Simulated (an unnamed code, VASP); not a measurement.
# KTaO3 in two plane-wave programs

Wanted: the spread between two codes on one cell, functional and k mesh.

Calculated with the unnamed code; plane waves, with VASP 6.6.1 beside it; single point at PBEsol.

## Step 1: Starting point

The structure is cubic, space group Pm-3m (No. 221). Conventional cell: a = 3.988 Å, b = 3.988 Å, c = 3.988 Å, α = 90.00°, β = 90.00°, γ = 90.00°. Ta has 6 O at 1.99 Å nearest. Nearest to K lie 12 O at 2.82 Å. Nearest to O lie 2 Ta at 1.99 Å and 4 K at 2.82 Å. Farther neighbours and most contacts between anions are not listed.

Structure file:

```cif
data_structure
_symmetry_space_group_name_H-M 'P 1'
_symmetry_Int_Tables_number 1
_cell_length_a 3.9883
_cell_length_b 3.9883
_cell_length_c 3.9883
_cell_angle_alpha 90.000
_cell_angle_beta 90.000
_cell_angle_gamma 90.000
_cell_volume 63.44
loop_
_atom_site_label
_atom_site_type_symbol
_atom_site_fract_x
_atom_site_fract_y
_atom_site_fract_z
_atom_site_occupancy
Ta1 Ta 0.00000 0.00000 0.00000 1
K2 K 0.50000 0.50000 0.50000 1
O3 O 0.00000 0.00000 0.50000 1
O4 O 0.00000 0.50000 0.00000 1
O5 O 0.50000 0.00000 0.00000 1
```

## Step 2: VASP: single point, PBEsol

A single point gives forces, pressure and levels at one fixed geometry, so differences don't come from the geometry; what else differs is listed under the comparison.

Lines of VASP's logs that name or quote its potential files are left out.

Input file INCAR:

```
SYSTEM = KTaO3
PREC = Accurate
ENCUT = 520
EDIFF = 1E-05
NELM = 100
ISMEAR = 0
SIGMA = 0.05
LREAL = .FALSE.
ALGO = Normal
GGA = PS
NBANDS = 25
LORBIT = 11
LWAVE = .FALSE.
LCHARG = .FALSE.
KPAR = 4
```

Input file POSCAR:

```
KTaO3
1.0
    3.9883000000      0.0000000000      0.0000000000
    0.0000000000      3.9883000000      0.0000000000
    0.0000000000      0.0000000000      3.9883000000
Ta K O
1 1 3
Direct
    0.0000000000      0.0000000000      0.0000000000
    0.5000000000      0.5000000000      0.5000000000
    0.0000000000      0.0000000000      0.5000000000
    0.0000000000      0.5000000000      0.0000000000
    0.5000000000      0.0000000000      0.0000000000
```

Input file KPOINTS:

```
Automatic mesh
0
Gamma
6 6 6
0 0 0
```

Potentials, in the order of the species: Ta_pv, K_sv and O (PBE family, release 64).

Started as:

```console
mpirun -np 4 vasp_std
```

Numbers of over 12 decimals in the logs are rounded to 6 here.

Output:

```text
[banner, memory and clock lines left out]
running    4 mpi-ranks, on    1 nodes
 distrk:  each k-point on    1 cores,    4 groups
 distr:  one band on    1 cores,    1 groups

 POSCAR found type information on POSCAR TaK O
 POSCAR found :  3 types and       5 ions
|                                                                             |
|               ----> ADVICE to this user running VASP <----                  |
|                                                                             |
|     You enforced a specific xc type in the INCAR file but a different       |
|     [... a line on the potential file left out ...]
|     I HOPE YOU KNOW WHAT YOU ARE DOING!                                     |
|                                                                             |

 LDA part: xc-table for (Slater+PW92), standard interpolation
 POSCAR, INCAR and KPOINTS ok, starting setup
 FFT: planning ... GRIDC
 FFT: planning ... GRID_SOFT
 FFT: planning ... GRID
 WAVECAR not read
 entering main loop
       N       E                     dE             d eps       ncg     rms          rms(c)
DAV:   1     0.324911721679E+03    0.32491E+03   -0.21271E+04  1000   0.152E+03
DAV:   2    -0.313850684876E+02   -0.35630E+03   -0.34689E+03  1174   0.425E+02
DAV:   3    -0.500506500917E+02   -0.18666E+02   -0.18596E+02  1413   0.962E+01
DAV:   4    -0.507299793697E+02   -0.67933E+00   -0.67850E+00  1664   0.117E+01
DAV:   5    -0.507334948715E+02   -0.35155E-02   -0.35151E-02  1333   0.861E-01    0.339E+01
DAV:   6    -0.431621638106E+02    0.75713E+01   -0.35672E+01  1317   0.407E+01    0.137E+01
DAV:   7    -0.429998504046E+02    0.16231E+00   -0.21584E+00  1247   0.919E+00    0.917E+00
DAV:   8    -0.429330734369E+02    0.66777E-01   -0.39274E-01  1337   0.523E+00    0.218E+00
DAV:   9    -0.429204687622E+02    0.12605E-01   -0.31612E-02  1289   0.136E+00    0.307E-01
DAV:  10    -0.429192127132E+02    0.12560E-02   -0.10583E-02  1397   0.699E-01    0.573E-02
DAV:  11    -0.429192280164E+02   -0.15303E-04   -0.73020E-04  1358   0.175E-01    0.312E-02
DAV:  12    -0.429192481827E+02   -0.20166E-04   -0.32857E-05  1189   0.485E-02    0.567E-03
DAV:  13    -0.429192474093E+02    0.77346E-06   -0.50700E-06   815   0.194E-02
   1 F= -.42919247E+02 E0= -.42919247E+02  d E =-.852041E-13
```

OUTCAR, selected parts (step 2):

```text
ion  position               nearest neighbor table
   1  0.000  0.000  0.000-   3 1.99   4 1.99   5 1.99   3 1.99   4 1.99   5 1.99   2 3.45   2 3.45
                             2 3.45   2 3.45   2 3.45   2 3.45   2 3.45   2 3.45
   2  0.500  0.500  0.500-   3 2.82   4 2.82   5 2.82   4 2.82   5 2.82   3 2.82   5 2.82   5 2.82
                             3 2.82   4 2.82   4 2.82   3 2.82   1 3.45   1 3.45   1 3.45   1 3.45
   3  0.000  0.000  0.500-   1 1.99   1 1.99   2 2.82   2 2.82   2 2.82   2 2.82
   4  0.000  0.500  0.000-   1 1.99   1 1.99   2 2.82   2 2.82   2 2.82   2 2.82
   5  0.500  0.000  0.000-   1 1.99   1 1.99   2 2.82   2 2.82   2 2.82   2 2.82

  LATTYP: Found a simple cubic cell.
 ALAT       =     3.9883000000

 Subroutine GETGRP returns: Found 48 space group operations
 (whereof 48 operations were pure point group operations)

The static configuration has the point symmetry O_h .

 Found     20 irreducible k-points:

   k-points           NKPTS =     20   k-points in BZ     NKDIM =     20   number of bands    NBANDS=     25

   dimension x,y,z NGX =    30 NGY =   30 NGZ =   30
   dimension x,y,z NGXF=    60 NGYF=   60 NGZF=   60

   ENCUT  =  520.0 eV  38.22 Ry    6.18 a.u.   7.42  7.42  7.42*2*pi/ulx,y,z

   NELECT =      38.0000    total number of electrons

 k-points in reciprocal lattice and weights: Automatic mesh
   0.00000000  0.00000000  0.00000000       0.005
   0.16666667  0.00000000  0.00000000       0.028
   0.33333333  0.00000000  0.00000000       0.028
   0.50000000  0.00000000  0.00000000       0.014
   0.16666667  0.16666667  0.00000000       0.056
   0.33333333  0.16666667  0.00000000       0.111
   0.50000000  0.16666667  0.00000000       0.056
   0.33333333  0.33333333  0.00000000       0.056
   0.50000000  0.33333333  0.00000000       0.056
[...]
0.50000000  0.50000000  0.33333333       0.028
   0.50000000  0.50000000  0.50000000       0.005

 average (electrostatic) potential at core
       1 -40.4782       2 -32.5415       3 -71.8658       4 -71.8658       5 -71.8658

 E-fermi :   1.9003

 k-point     1 :       0.0000    0.0000    0.0000
  band No.  band energies     occupation
    ...
     15       0.5888      2.00000
     16       0.5888      2.00000
     17       1.0395      2.00000
     18       1.0395      2.00000
     19       1.0395      2.00000
     20       3.7443      0.00000
     21       3.7443      0.00000
     22       3.7443      0.00000
     23       8.1061      0.00000
     24       8.4186      0.00000
    ...

 k-point     2 :       0.1667    0.0000    0.0000
  band No.  band energies     occupation
    ...
     15       0.1793      2.00000
     16       0.3526      2.00000
     17       0.4624      2.00000
     18       0.9239      2.00000
     19       0.9239      2.00000
     20       3.7836      0.00000
     21       4.5593      0.00000
     22       4.5593      0.00000
     23       8.4329      0.00000
     24       8.5470      0.00000
    ...

 k-point     3 :       0.3333    0.0000    0.0000
  band No.  band energies     occupation
    ...
     15      -0.4451      2.00000
     16      -0.3019      2.00000
     17       0.2265      2.00000
     18       0.8402      2.00000
     19       0.8402      2.00000
     20       3.8648      0.00000
     21       5.9519      0.00000
     22       5.9519      0.00000
     23       8.4523      0.00000
     24       9.4560      0.00000
    ...

  Total        0.1211468      0.1211468      0.1211468      0.0000000      0.0000000     -0.0000000
  in kB        3.0595610      3.0595610      3.0595610      0.0000000      0.0000000     -0.0000000
  external PRESSURE =       3.0595610 kB  Pullay stress =       0.0000000 kB

  energy-cutoff  :      520.00
  volume of cell :       63.44
      direct lattice vectors                 reciprocal lattice vectors
     3.988300000  0.000000000  0.000000000     0.250733395  0.000000000  0.000000000
     0.000000000  3.988300000  0.000000000     0.000000000  0.250733395  0.000000000
     0.000000000  0.000000000  3.988300000     0.000000000  0.000000000  0.250733395

 POSITION                                       TOTAL-FORCE (eV/Angst)
 -----------------------------------------------------------------------------------
      0.00000      0.00000      0.00000         0.000000      0.000000      0.000000
      1.99415      1.99415      1.99415         0.000000      0.000000      0.000000
      0.00000      0.00000      1.99415         0.000000      0.000000      0.000000
      0.00000      1.99415      0.00000         0.000000      0.000000      0.000000
      1.99415      0.00000      0.00000         0.000000      0.000000      0.000000
 -----------------------------------------------------------------------------------
    total drift:                                0.000000     -0.000000      0.000000

  FREE ENERGIE OF THE ION-ELECTRON SYSTEM (eV)
  ---------------------------------------------------
  free  energy   TOTEN  =       -42.9192474093 eV

  energy  without entropy=      -42.9192474093  energy(sigma->0) =      -42.91924741

 total charge
# of ion       s       p       d       tot
------------------------------------------
    1        0.348   6.360   2.073   8.782
    2        1.960   5.586   0.049   7.596
    3        1.558   3.501   0.000   5.059
    4        1.558   3.501   0.000   5.059
    5        1.558   3.501   0.000   5.059
--------------------------------------------------
tot          6.982  22.450   2.122  31.554

[... 3 further parts left out ...]
```

The run ends at a pressure of 0.31 GPa.

## Step 3: unnamed code: single point, PBEsol

The unnamed code runs on its default PAW (the set named soft_2) files.

The same cell, functional, mesh and smearing now go to the unnamed code, which takes its cutoff from its data sets.

Input file input.yaml:

```yaml
crystal:
  lattice:
    - [3.9883, 0.0, 0.0]
    - [0.0, 3.9883, 0.0]
    - [0.0, 0.0, 3.9883]
  atoms:
    - { symbol: Ta, position: [0.0, 0.0, 0.0] }
    - { symbol: K, position: [0.5, 0.5, 0.5] }
    - { symbol: O, position: [0.0, 0.0, 0.5] }
    - { symbol: O, position: [0.0, 0.5, 0.0] }
    - { symbol: O, position: [0.5, 0.0, 0.0] }
hamiltonian:
  xc: pbesol
  pseudopotentials: { kind: paw }
kpoints:
  mp_grid: { grid: [6, 6, 6] }
scf:
  occupations: { method: gaussian, width: 0.05 }
  n_extra_bands: 5
output:
  forces: true
  stress: true
  eigenvalues: true
  write_density: true
  write_potential: true
  elf: true
  volumetric_format: npy
```

Started as:

```console
dft run input.yaml --threads 2 --pin off --max-ram 4608MiB --backend cpu --events-out ev --progress --plain --runs-dir out
```

Output:

```text
scf.n_extra_bands = 5 over 20 filled bands (N_el = 40.0): the run solves 25 bands
Engine: dft, aarch64-unknown-linux-gnu
Pseudopotentials: kind: paw
Pseudopotential: Ta, paw, valence charge 13, recommended cutoff 420 eV (normal), Ta.paw
Pseudopotential: K, paw, valence charge 9, recommended cutoff 420 eV (normal), K.paw
Pseudopotential: O, paw, valence charge 6, recommended cutoff 420 eV (normal), O.paw
Functional definition: PBEsol
  exchange = pbesol_x
  correlation = pbesol_c
Crystal: 5 atoms, lattice volume = 63.440 Å³
Basis set: ecut = 420 eV, 1237 PW (Γ), exchange–correlation on 54×54×54 points (8 copies of the dense FFT grid, shifted against one another)
Bands: 25, of which v1, the nominal top of the filled ones, is band 20 counted from 1 (19 counted from 0)
Symmetry: 48 space group operations
Space group: Pm-3m (ITA 221), of the structure as read, at distance tolerance 4.0e-5 Å
k-points: 20 of 216
Non-local potential: Ta, projectors of the file, l = 0: 3, l = 1: 2, l = 2: 2, l = 3: 1
Non-local potential: K, projectors of the file, l = 0: 3, l = 1: 2, l = 2: 2
Non-local potential: O, projectors of the file, l = 0: 2, l = 1: 2, l = 2: 1
PAW form: soft (Blöchl's): semilocal exchange-correlation on the pseudo side does not see the compensation charge
PAW frozen core: Ta, regenerated for the run's functional, and the local potential with it (the file was generated under x = pbe(κ = 0.804, μ = 0.219515), c = pbe(β = 0.066725))
PAW frozen core: K, regenerated for the run's functional, and the local potential with it (the file was generated under x = pbe(κ = 0.804, μ = 0.219515), c = pbe(β = 0.066725))
PAW frozen core: O, regenerated for the run's functional, and the local potential with it (the file was generated under x = pbe(κ = 0.804, μ = 0.219515), c = pbe(β = 0.066725))
PAW one-centre angular grid: Ta, 590 points (default); XC on 64 Gauss nodes
PAW one-centre angular grid: K, 110 points (default); XC on 64 Gauss nodes
PAW one-centre angular grid: O, 110 points (default); XC on 64 Gauss nodes
Initial density: superposition of atomic densities (neutral atoms: chi_scale 0, normalization atom), corrected by the library's trained network
Initial wavefunctions: pseudopotential atomic-orbital guess
Functional: x = pbesol(κ = 0.804, μ = 0.123457), c = pbesol(β = 0.046)
SCF iter   1: F=—  HF=-13011.109908 eV  |F-HF|=—  |Δ(HF+E_count)|=         —  Δρ=1.73e-2  dr2=1.64e-1  ethr=1.77e-3  ⟨swp⟩=6.2  Hψ=2446  notcnv=0
preconditioner: auto → Resta (q_TF=auto, 2.526 Å⁻¹)  ε∞=4.8  [insulator: Δε(μ)=1.861 eV  Ē_g=13.041 eV  σ=0.050 eV  W_gap=1.00  n_scr=18 (ndim 8)  ℏωp=25.5 eV  f_vac=0.012  D(μ)=0.00/eV (n_scr^D=0)  ε∞_Penn≈4.8]
SCF iter   2: F=—  HF=-13011.073726 eV  |F-HF|=—  |Δ(HF+E_count)|=   3.62e-2  Δρ=4.66e-3  dr2=9.94e-3  ethr=4.09e-4  ⟨swp⟩=2.0  Hψ=958  notcnv=0  defer=19
SCF iter   3: F=—  HF=-13011.071524 eV  |F-HF|=—  |Δ(HF+E_count)|=   2.20e-3  Δρ=1.29e-3  dr2=8.20e-4  ethr=2.48e-5  ⟨swp⟩=2.0  Hψ=779  notcnv=0  defer=20
SCF iter   4: F=—  HF=-13011.071525 eV  |F-HF|=—  |Δ(HF+E_count)|=   4.42e-7  Δρ=2.02e-4  dr2=2.27e-5  ethr=2.05e-6  ⟨swp⟩=2.5  Hψ=907  notcnv=0  defer=20
SCF iter   5: F=—  HF=-13011.071019 eV  |F-HF|=—  |Δ(HF+E_count)|=   5.06e-4  Δρ=3.73e-5  dr2=1.56e-6  ethr=5.68e-8  ⟨swp⟩=2.8  Hψ=983  notcnv=0  defer=20
SCF iter   6: F=—  HF=-13011.071020 eV  |F-HF|=—  |Δ(HF+E_count)|=   3.16e-7  Δρ=1.52e-5  dr2=2.05e-7  ethr=3.89e-9  ⟨swp⟩=2.7  Hψ=877  notcnv=0  defer=20
SCF iter   7: F=-13011.071020 eV  HF=-13011.071020 eV  |F-HF|=9.09e-10  |Δ(HF+E_count)|=   8.15e-8  Δρ=2.46e-6  dr2=2.88e-9  ethr=2.50e-10  ⟨swp⟩=12.3  Hψ=3401  notcnv=0
SCF 1 converged in 7 iterations: F = -13011.071020 eV  dr2 = 2.88e-9
  greatest PAW one-centre occupation: 1.000 electrons in one spin orbital (limit 2), on the Ta atom at site 0 (counted from 0), in its partial waves of l = 0
SCF converged after 7 iterations
Free energy (F): -13011.071020 eV
Harris-Foulkes:  -13011.071020 eV  (|F-HF|=9.09e-10)
Internal energy: -13011.071020 eV  (E = F + TS)
E sigma→0 (E₀):  -13011.071020 eV
Fermi energy:    9.711918 eV
--- Per-component energies (eV) ---
  E_band       = -256.036123
  E_kinetic    = 1142.952625
  E_local      = -2220.765223  (includes V_loc(G=0)·N_el)
  E_nonlocal   = 174.984863
  E_hartree    = 773.448056
  E_xc         = -569.291152
  E_vxc        = -648.360246  (∫ρ·V_xc dr)
  E_paw        = -9491.497589  (= ΣΔE_a)
  E_vpaw       = -251.750261  (= ΣTr[D̂ρ^β])
  E_aug_tail   = 0.007388  (compensation charges beyond the density's cutoff)
  E_ewald      = -2821.337382
  E_core_change = 0.427395  (= ΣΔE_core)
  E_smearing   = -0.000000  (= −TS)
  E_closure    = -0.000000  (closes the sum)
  Σ components = -13011.071020   (vs F -13011.071020, Δ=0.00e0)
--- Forces (eV/Å), atoms counted from 1 ---
  atom   1  Ta    -0.00000000     0.00000000    -0.00000000
  atom   2  K      0.00000000    -0.00000000     0.00000000
  atom   3  O      0.00000000     0.00000000    -0.00000000
  atom   4  O      0.00000000    -0.00000000     0.00000000
  atom   5  O     -0.00000000    -0.00000000    -0.00000000
  max |Σ_I F_I| component: 1.95e-29 eV/Å
--- Stress (GPa, compression-positive) ---
       -0.457850       0.000000       0.000000
        0.000000      -0.457850       0.000000
        0.000000       0.000000      -0.457850
  P = ⅓ Tr σ = -0.4579 GPa (-4.579 kbar)
--- Band table (eV; the first three rows and the last of 20) ---
  k-point 0: bands = [... 16 lower, 7.5809, 8.0336, 8.0336, 8.0336, 10.7767, 10.7767, 10.7767, 15.0991, ... 1 higher]
  k-point 1: bands = [... 16 lower, 7.3487, 7.4546, 7.9191, 7.9191, 10.8159, 11.5847, 11.5847, 15.4617, ... 1 higher]
  k-point 2: bands = [... 16 lower, 6.6958, 7.2202, 7.8357, 7.8357, 10.8971, 12.9716, 12.9716, 15.4817, ... 1 higher]
  k-point 19: bands = [... 16 lower, 4.7182, 8.6471, 8.6471, 8.6471, 15.1299, 15.1299, 15.1299, 17.4459, ... 1 higher]
```

The job ended after 1.6 s (2 threads of Arm Neoverse V1, shared host; peak memory 0.32 GiB; 3.1 s of CPU time).

The run ends at a pressure of -0.46 GPa.

## Step 4: Side by side

Known differences besides the PAW data sets themselves: the data sets hold 40 valence electrons in the unnamed code (default PAW (the set named soft_2) files) and 38 in VASP; the cutoff is 420 eV in the unnamed code and 520 eV in VASP; the unnamed code makes its cores anew for this functional, VASP keeps those of its PBE data sets; VASP leaves aspherical gradient terms in its spheres out (LASPH is not set), the unnamed code keeps them. Total energies have different zeros and are not compared.

Both answers:

| quantity | unnamed code | VASP | difference |
| --- | --- | --- | --- |
| pressure (GPa) | -0.46 | 0.31 | -0.76 |
| gap on the k mesh (eV) | 2.130 | 2.081 | +0.048 |

The unnamed code's pressure holds a Pulay correction of 0.60 GPa; VASP's holds none.

## Step 5: Summary of results

```json
{
  "difference in gap on the k mesh (single point, PBEsol)": "0.048 eV",
  "difference in pressure (single point, PBEsol)": "-0.76 GPa"
}
```

What this shows: The difference in pressure is -0.76 GPa (single point, PBEsol), within the 1 GPa picked in this series as the mark of a large difference. How closely two codes agree says nothing of how well the functional describes the real material.

[Lines on the potential files, build, host, timing and source positions are cut from VASP's logs without a mark.]

[Logs are printed without paths, hosts, clocks, repeated set-up lines and the standing remarks that a program may print on its own settings, such as how far it seeks lower states.]

[Hosts, paths, dates, database ids (printed as entryN), source tags and the programs' standing remarks are cut or masked in the printed files.]
